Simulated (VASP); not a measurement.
# Cs2LiYCl6 (Fm-3m) in VASP: electric field gradients with PBE

Aim: the electric field gradients of Cs2LiYCl6 with PBE.

Program: VASP 6.6.1. These are calculated values, not measurements. Logs are shortened: lines on timing, memory, paths and dates and some standing lists are left out, and cuts for length are marked.

## Step 1: The cell of the first run

The structure is cubic, space group Fm-3m (No. 225). The conventional cell has a = 10.486 Å, b = 10.486 Å, c = 10.486 Å, α = 90.00°, β = 90.00°, γ = 90.00°. Cs (site symmetry -43m) has 12 Cl at 3.71 Å and 4 Li at 4.54 Å and 4 Y at 4.54 Å within 4.9 Å. Li (site symmetry m-3m) has 6 Cl at 2.61 Å within 3.4 Å. Y (site symmetry m-3m) has 6 Cl at 2.63 Å within 3.5 Å. Within 3.4 Å of Cl (site symmetry 4mm) lie 1 Li at 2.61 Å and 1 Y at 2.63 Å.

## Step 2: Electric field gradients, PBE

INCAR reads:

```
ALGO = Normal
EDIFF = 1E-8
ENCUT = 520
GGA = PE
ISIF = 2
ISMEAR = 0
LASPH = T
LCHARG = F
LEFG = T
LREAL = F
LWAVE = F
NBANDS = 48
NELM = 100
PREC = Accurate
SIGMA = 0.01
```

KPOINTS reads:

```
k-points
0
Gamma
  3 3 3
```

POSCAR reads:

```
Cs2LiYCl6
1.0
    0.0000000000      5.2428500000      5.2428500000
    5.2428500000      0.0000000000      5.2428500000
    5.2428500000      5.2428500000      0.0000000000
Cs Li Y Cl
2 1 1 6
Direct
    0.2500000000      0.2500000000      0.2500000000
    0.7500000000      0.7500000000      0.7500000000
    0.5000000000      0.5000000000      0.5000000000
    0.0000000000      0.0000000000      0.0000000000
    0.7487989702      0.2512010298      0.2512010298
    0.2512010298      0.7487989702      0.2512010298
    0.2512010298      0.7487989702      0.7487989702
    0.7487989702      0.2512010298      0.7487989702
    0.2512010298      0.2512010298      0.7487989702
    0.7487989702      0.7487989702      0.2512010298
```

Potentials or basis: VASP PAW PBE potentials, release 64 (Cs_sv, Li_sv, Y_sv, Cl).

Started as:

```
$ cat potpaw_PBE.64/Cs_sv/POTCAR potpaw_PBE.64/Li_sv/POTCAR potpaw_PBE.64/Y_sv/POTCAR potpaw_PBE.64/Cl/POTCAR > POTCAR
$ mpirun -np 1 vasp_std > vasp.out
```

OUTCAR:

```text
EDIFF = 1E-8
   ENCUT = 520
   GGA = PE
   ISIF = 2
   ISMEAR = 0
   LASPH = T
   LREAL = F
   NELM = 100
   PREC = Accurate

 ion  position               nearest neighbor table
   1  0.250  0.250  0.250-
   2  0.750  0.750  0.750-
   3  0.500  0.500  0.500-   5 2.61   6 2.61   7 2.61   8 2.61   9 2.61  10 2.61
   4  0.000  0.000  0.000-   5 2.63   6 2.63   7 2.63   8 2.63   9 2.63  10 2.63
   5  0.749  0.251  0.251-   3 2.61   4 2.63
   6  0.251  0.749  0.251-   3 2.61   4 2.63
   7  0.251  0.749  0.749-   3 2.61   4 2.63
   8  0.749  0.251  0.749-   3 2.61   4 2.63
   9  0.251  0.251  0.749-   3 2.61   4 2.63
  10  0.749  0.749  0.251-   3 2.61   4 2.63

  LATTYP: Found a face centered cubic cell.
 ALAT       =    10.4857000000

  Lattice vectors:

 A1 = (   0.0000000000,   5.2428500000,   5.2428500000)
 A2 = (   5.2428500000,   0.0000000000,   5.2428500000)
 A3 = (   5.2428500000,   5.2428500000,   0.0000000000)

Analysis of symmetry for initial positions (statically):
=====================================================================
 Subroutine PRICEL returns:
 Original cell was already a primitive cell.

 Routine SETGRP: Setting up the symmetry group for a
 face centered cubic supercell.

 Subroutine GETGRP returns: Found 48 space group operations
 (whereof 48 operations were pure point group operations)
 out of a pool of 48 trial point group operations.

The static configuration has the point symmetry O_h .

Analysis of symmetry for dynamics (positions and initial velocities):
=====================================================================
 Subroutine PRICEL returns:
 Original cell was already a primitive cell.

 Routine SETGRP: Setting up the symmetry group for a
 face centered cubic supercell.

 Subroutine GETGRP returns: Found 48 space group operations
 (whereof 48 operations were pure point group operations)
 out of a pool of 48 trial point group operations.

The dynamic configuration has the point symmetry O_h .

 Subroutine INISYM returns: Found 48 space group operations
 (whereof 48 operations are pure point group operations),
 and found     1 'primitive' translations

----------------------------------------------------------------------------------------

                                     Primitive cell

  volume of cell :     288.2254

  direct lattice vectors                    reciprocal lattice vectors
     0.000000000  5.242850000  5.242850000    -0.095367977  0.095367977  0.095367977
     5.242850000  0.000000000  5.242850000     0.095367977 -0.095367977  0.095367977
     5.242850000  5.242850000  0.000000000     0.095367977  0.095367977 -0.095367977

  length of vectors
     7.414509575  7.414509575  7.414509575     0.165182182  0.165182182  0.165182182

  position of ions in fractional coordinates (direct lattice)
     0.250000000  0.250000000  0.250000000
     0.750000000  0.750000000  0.750000000
     0.500000000  0.500000000  0.500000000
     0.000000000  0.000000000  0.000000000
     0.748798970  0.251201030  0.251201030
     0.251201030  0.748798970  0.251201030
     0.251201030  0.748798970  0.748798970
     0.748798970  0.251201030  0.748798970
     0.251201030  0.251201030  0.748798970
     0.748798970  0.748798970  0.251201030

  ion indices of the primitive-cell ions
   primitive index   ion index
                 1           1
                 2           2
                 3           3
                 4           4
                 5           5
                 6           6
                 7           7
                 8           8
                 9           9
                10          10

----------------------------------------------------------------------------------------

 KPOINTS: k-points

Automatic generation of k-mesh.
 Grid dimensions read from file:
 generate k-points for:    3    3    3

 Generating k-lattice:

  Cartesian coordinates                     Fractional coordinates (reciprocal lattice)
    -0.031789326  0.031789326  0.031789326     0.333333333  0.000000000  0.000000000
     0.031789326 -0.031789326  0.031789326     0.000000000  0.333333333  0.000000000
     0.031789326  0.031789326 -0.031789326     0.000000000  0.000000000  0.333333333

  Length of vectors
     0.055060727  0.055060727  0.055060727

  Shift w.r.t. Gamma in fractional coordinates (k-lattice)
     0.000000000  0.000000000  0.000000000

 Subroutine IBZKPT returns following result:
 ===========================================

 Found      4 irreducible k-points:

 Following reciprocal coordinates:
            Coordinates               Weight
  0.000000  0.000000  0.000000      1.000000
  0.333333  0.000000  0.000000      8.000000
  0.333333  0.333333  0.000000      6.000000
 -0.333333  0.333333  0.000000     12.000000
   k-points           NKPTS =      4   k-points in BZ     NKDIM =      4   number of bands    NBANDS=     48
   number of dos      NEDOS =    301   number of ions     NIONS =     10
   total plane-waves  NPLWV = 175616
   dimension x,y,z NGX =    56 NGY =   56 NGZ =   56
   dimension x,y,z NGXF=   112 NGYF=  112 NGZF=  112
   ions per type =               2   1   1   6
   NGX,Y,Z   is equivalent  to a cutoff of  12.56, 12.56, 12.56 a.u.
   NGXF,Y,Z  is equivalent  to a cutoff of  25.11, 25.11, 25.11 a.u.
 SYSTEM =  unknown system
   PREC   = accura    normal or accurate (medium, high low for compatibility)
   ISTART =      0    job   : 0-new  1-cont  2-samecut
   ICHARG =      2    charge: 1-file 2-atom 10-const
   ISPIN  =      1    spin polarized calculation?
   LNONCOLLINEAR =      F non collinear calculations
   LSORBIT =      F    spin-orbit coupling
   LASPH  =      T    aspherical Exc in radial PAW
   ENCUT  =  520.0 eV  38.22 Ry    6.18 a.u.  13.79 13.79 13.79*2*pi/ulx,y,z
   NELM   =    100;   NELMIN=  2; NELMDL= -5     # of ELM steps
   EDIFF  = 0.1E-07   stopping-criterion for ELM
   LREAL  =      F    real-space projection
   EDIFFG = 0.1E-06   stopping-criterion for IOM
   NSW    =      0    number of steps for IOM
   IBRION =     -1    ionic relax: 0-MD 1-quasi-New 2-CG
   NFREE  =      0    steps in history (QN), initial steepest desc. (CG)
   ISIF   =      2    stress and relaxation
   ISYM   =      2    0-nonsym 1-usesym 2-fastsym
   POTIM  = 0.5000    time-step for ionic-motion
   TEBEG  =    0.0;   TEEND  =   0.0 temperature during run
   PSTRESS=    0.0 pullay stress
   NELECT =      74.0000    total number of electrons
   NUPDOWN=      -1.0000    fix difference up-down
   EMIN   =  10.00;   EMAX   =-10.00  energy-range for DOS
   EFERMI =   0.00;   METHOD = LEGACY
   ISMEAR =     0;   SIGMA  =   0.01  broadening in eV -4-tet -1-fermi 0-gaus
   EFERMI_NEDOS =   21; number of points for ismear=-14 and -15
   IALGO  =     38    algorithm
   IMIX   =      4    mixing-type and parameters
     AMIX     =   0.40;   BMIX     =  1.00
     AMIX_MAG =   1.60;   BMIX_MAG =  1.00
  volume/ion in A,a.u.               =      28.82       194.50
  Fermi-wavevector in a.u.,A,eV,Ry     =   1.040498  1.966256 14.730162  1.082636
  Thomas-Fermi vector in A             =   2.175077
   LORBIT       =      0    0 simple, 1 ext, 2 COOP (PROOUT), +10 PAW based schemes
   GGA     = PE    functional components
   LHFCALC =     F    Hartree Fock is set to
   AEXX    =    0.0000 exact exchange contribution
   IVDW    =     0    specifies the selected vdW correction
   LEPSILON=     F    determine dielectric tensor
   LRPA    =     F    only Hartree local field effects (RPA)
 non-spin polarized calculation
 Gauss-broadening in eV      SIGMA  =   0.01
  energy-cutoff  :      520.00
  volume of cell :      288.23
 maximum number of plane-waves:      7799
   NGX = 27   NGY = 27   NGZ = 27

 number of electron      74.0000001 magnetization

 Free energy of the ion-electron system (eV)
  ---------------------------------------------------
  ext. energy  EPLUGINS =         0.00000000
  ---------------------------------------------------
  free energy    TOTEN  =       -42.47445357 eV

  energy without entropy =      -42.47445357  energy(sigma->0) =      -42.47445357

 E-fermi :  -0.2355     XC(G=0):  -8.2841

 val. band max:       -0.3132936990   @ k =   0.0000   0.0000   0.0000
 cond. band min:       4.6171402054   @ k =   0.0000   0.0000   0.0000
 fundamental gap:      4.9304339045
 Fermi energy:        -0.2354730179

 k-point     1 :       0.0000    0.0000    0.0000
  band No.  band energies     occupation
      1     -44.2341      2.00000
      2     -40.9729      2.00000
      3     -21.0238      2.00000
      4     -21.0238      2.00000
      5     -21.0238      2.00000
      6     -19.1064      2.00000
[... 40 lines left out ...]
     47       7.3522      0.00000
     48       7.4584      0.00000

 k-point     2 :       0.3333    0.0000    0.0000
  band No.  band energies     occupation
      1     -44.2341      2.00000
      2     -40.9729      2.00000
      3     -21.0242      2.00000
      4     -21.0238      2.00000
      5     -21.0238      2.00000
      6     -19.1007      2.00000
[... 40 lines left out ...]
     47       7.4711      0.00000
     48       7.4711      0.00000

 k-point     3 :       0.3333    0.3333    0.0000
  band No.  band energies     occupation
      1     -44.2341      2.00000
      2     -40.9729      2.00000
      3     -21.0241      2.00000
      4     -21.0239      2.00000
      5     -21.0239      2.00000
      6     -19.1002      2.00000
[... 40 lines left out ...]
     47       7.7452      0.00000
     48       7.7452      0.00000

 k-point     4 :      -0.3333    0.3333    0.0000
  band No.  band energies     occupation
      1     -44.2341      2.00000
      2     -40.9729      2.00000
      3     -21.0241      2.00000
      4     -21.0241      2.00000
      5     -21.0238      2.00000
      6     -19.0956      2.00000
[... 40 lines left out ...]
     47       7.9875      0.00000
     48       8.0260      0.00000

------------------------ aborting loop because EDIFF is reached ----------------------------------------

  FORCE on cell =-STRESS in cart. coord.  units (eV):
  Direction    XX          YY          ZZ          XY          YZ          ZX
  --------------------------------------------------------------------------------------
  -------------------------------------------------------------------------------------
  Total        1.3862291      1.3862291      1.3862291     -0.0000000      0.0000000     -0.0000000
  in kB        7.7057213      7.7057213      7.7057213     -0.0000000      0.0000000     -0.0000000
  external PRESSURE =       7.7057213 kB  Pullay stress =       0.0000000 kB

 VOLUME and BASIS-vectors are now :
 -----------------------------------------------------------------------------
  energy-cutoff  :      520.00
  volume of cell :      288.23
      direct lattice vectors                 reciprocal lattice vectors
     0.000000000  5.242850000  5.242850000    -0.095367977  0.095367977  0.095367977
     5.242850000  0.000000000  5.242850000     0.095367977 -0.095367977  0.095367977
     5.242850000  5.242850000  0.000000000     0.095367977  0.095367977 -0.095367977

 POSITION                                       TOTAL-FORCE (eV/Angst)
 -----------------------------------------------------------------------------------
      2.62142      2.62142      2.62142         0.000000      0.000000      0.000000
      7.86427      7.86427      7.86427        -0.000000      0.000000     -0.000000
      5.24285      5.24285      5.24285         0.000000      0.000000      0.000000
      0.00000      0.00000      0.00000         0.000000      0.000000     -0.000000
      2.63402      5.24285      5.24285        -0.003301      0.000000      0.000000
      5.24285      2.63402      5.24285         0.000000     -0.003301      0.000000
      7.85168      5.24285      5.24285         0.003301      0.000000      0.000000
      5.24285      7.85168      5.24285         0.000000      0.003301      0.000000
      5.24285      5.24285      2.63402         0.000000      0.000000     -0.003301
      5.24285      5.24285      7.85168         0.000000      0.000000      0.003301
 -----------------------------------------------------------------------------------
    total drift:                                0.000000      0.000000      0.000000

  FREE ENERGIE OF THE ION-ELECTRON SYSTEM (eV)
  ---------------------------------------------------
  free  energy   TOTEN  =       -42.4744535653 eV

  energy  without entropy=      -42.4744535653  energy(sigma->0) =      -42.47445357

 Electric field gradients (V/A^2)
---------------------------------------------------------------------
 ion       V_xx      V_yy      V_zz      V_xy      V_xz      V_yz
---------------------------------------------------------------------
   1       0.000     0.000    -0.000     0.000     0.000     0.000
   2       0.000     0.000    -0.000     0.000     0.000     0.000
   3       0.000     0.000     0.000     0.006     0.006     0.006
   4      -0.000     0.000     0.000    -0.000    -0.000    -0.000
   5      47.141   -23.570   -23.570     0.000     0.000    -0.001
   6     -23.570    47.141   -23.570     0.000    -0.001     0.000
   7      47.141   -23.570   -23.570     0.000     0.000    -0.001
   8     -23.570    47.141   -23.570     0.000    -0.001     0.000
   9     -23.570   -23.570    47.141    -0.001     0.000     0.000
  10     -23.570   -23.570    47.141    -0.001     0.000     0.000
---------------------------------------------------------------------

 Electric field gradients after diagonalization (V/A^2)
 (convention: |V_zz| > |V_xx| > |V_yy|)
----------------------------------------------------------------------
 ion       V_xx      V_yy      V_zz     asymmetry (V_yy - V_xx)/ V_zz
----------------------------------------------------------------------
   1      -0.000    -0.000     0.000       0.000
   2      -0.000    -0.000     0.000       0.000
   3      -0.006    -0.006     0.012       0.000
   4       0.000     0.000    -0.000       0.000
   5     -23.571   -23.570    47.141       0.000
   6     -23.571   -23.570    47.141       0.000
   7     -23.571   -23.570    47.141       0.000
   8     -23.571   -23.570    47.141       0.000
   9     -23.571   -23.570    47.141       0.000
  10     -23.571   -23.570    47.141       0.000
----------------------------------------------------------------------

           NMR quadrupolar parameters

 Cq : quadrupolar parameter    Cq=e*Q*V_zz/h
 eta: asymmetry parameters     (V_yy - V_xx)/ V_zz
 Q  : nuclear electric quadrupole moment in mb (millibarn)
----------------------------------------------------------------------
 ion       Cq(MHz)       eta       Q (mb)
----------------------------------------------------------------------
   1       0.000       0.000       1.000
   2       0.000       0.000       1.000
   3       0.000       0.000       1.000
   4      -0.000       0.000       1.000
   5       0.114       0.000       1.000
   6       0.114       0.000       1.000
   7       0.114       0.000       1.000
   8       0.114       0.000       1.000
   9       0.114       0.000       1.000
  10       0.114       0.000       1.000
----------------------------------------------------------------------
```

It took 1.9 min on 1 thread of Intel Xeon Platinum 8259CL at 2.50GHz (Skylake/Cascade Lake), shared host; peak memory 0.47 GiB.

What came out:

```
Free energy                             : -42.4745 eV
Largest force                           : 0.003 eV/Å
Band gap on the k mesh                  : 4.93 eV
Largest electric field gradient by atom : Cs -0.0; Li +0.0; Y +0.0; Cl +47.1 V/Å²
```

Forces on the atoms (eV/Å):
```
Cs   0.000  0.000  0.000
Cs   0.000  0.000  0.000
Li   0.000  0.000  0.000
Y    0.000  0.000  0.000
Cl  -0.003  0.000  0.000
Cl   0.000 -0.003  0.000
Cl   0.003  0.000  0.000
Cl   0.000  0.003  0.000
Cl   0.000  0.000 -0.003
Cl   0.000  0.000  0.003
```

Electric field gradients, principal values (V/Å²):
```tsv
atom	least	middle	greatest (by size)
1 Cs	0.000	0.000	0.000
2 Cs	0.000	0.000	0.000
3 Li	-0.006	-0.006	0.012
4 Y	0.000	0.000	0.000
5 Cl	-23.570	-23.571	47.141
6 Cl	-23.570	-23.571	47.141
7 Cl	-23.570	-23.571	47.141
8 Cl	-23.570	-23.571	47.141
9 Cl	-23.570	-23.571	47.141
10 Cl	-23.570	-23.571	47.141
```

Caveat: the cutoff is under 1.25 times the usual one of these potentials, so pressure, stress and relaxed cells hold a basis-set (Pulay) error; without QUAD_EFG the Cq values of the log hold for a quadrupole moment of 1 mb, not for the nuclei; spin-orbit coupling is left out, which moves the levels of the heavy elements; an odd mesh through Γ misses points on the zone boundary, where band edges can lie.
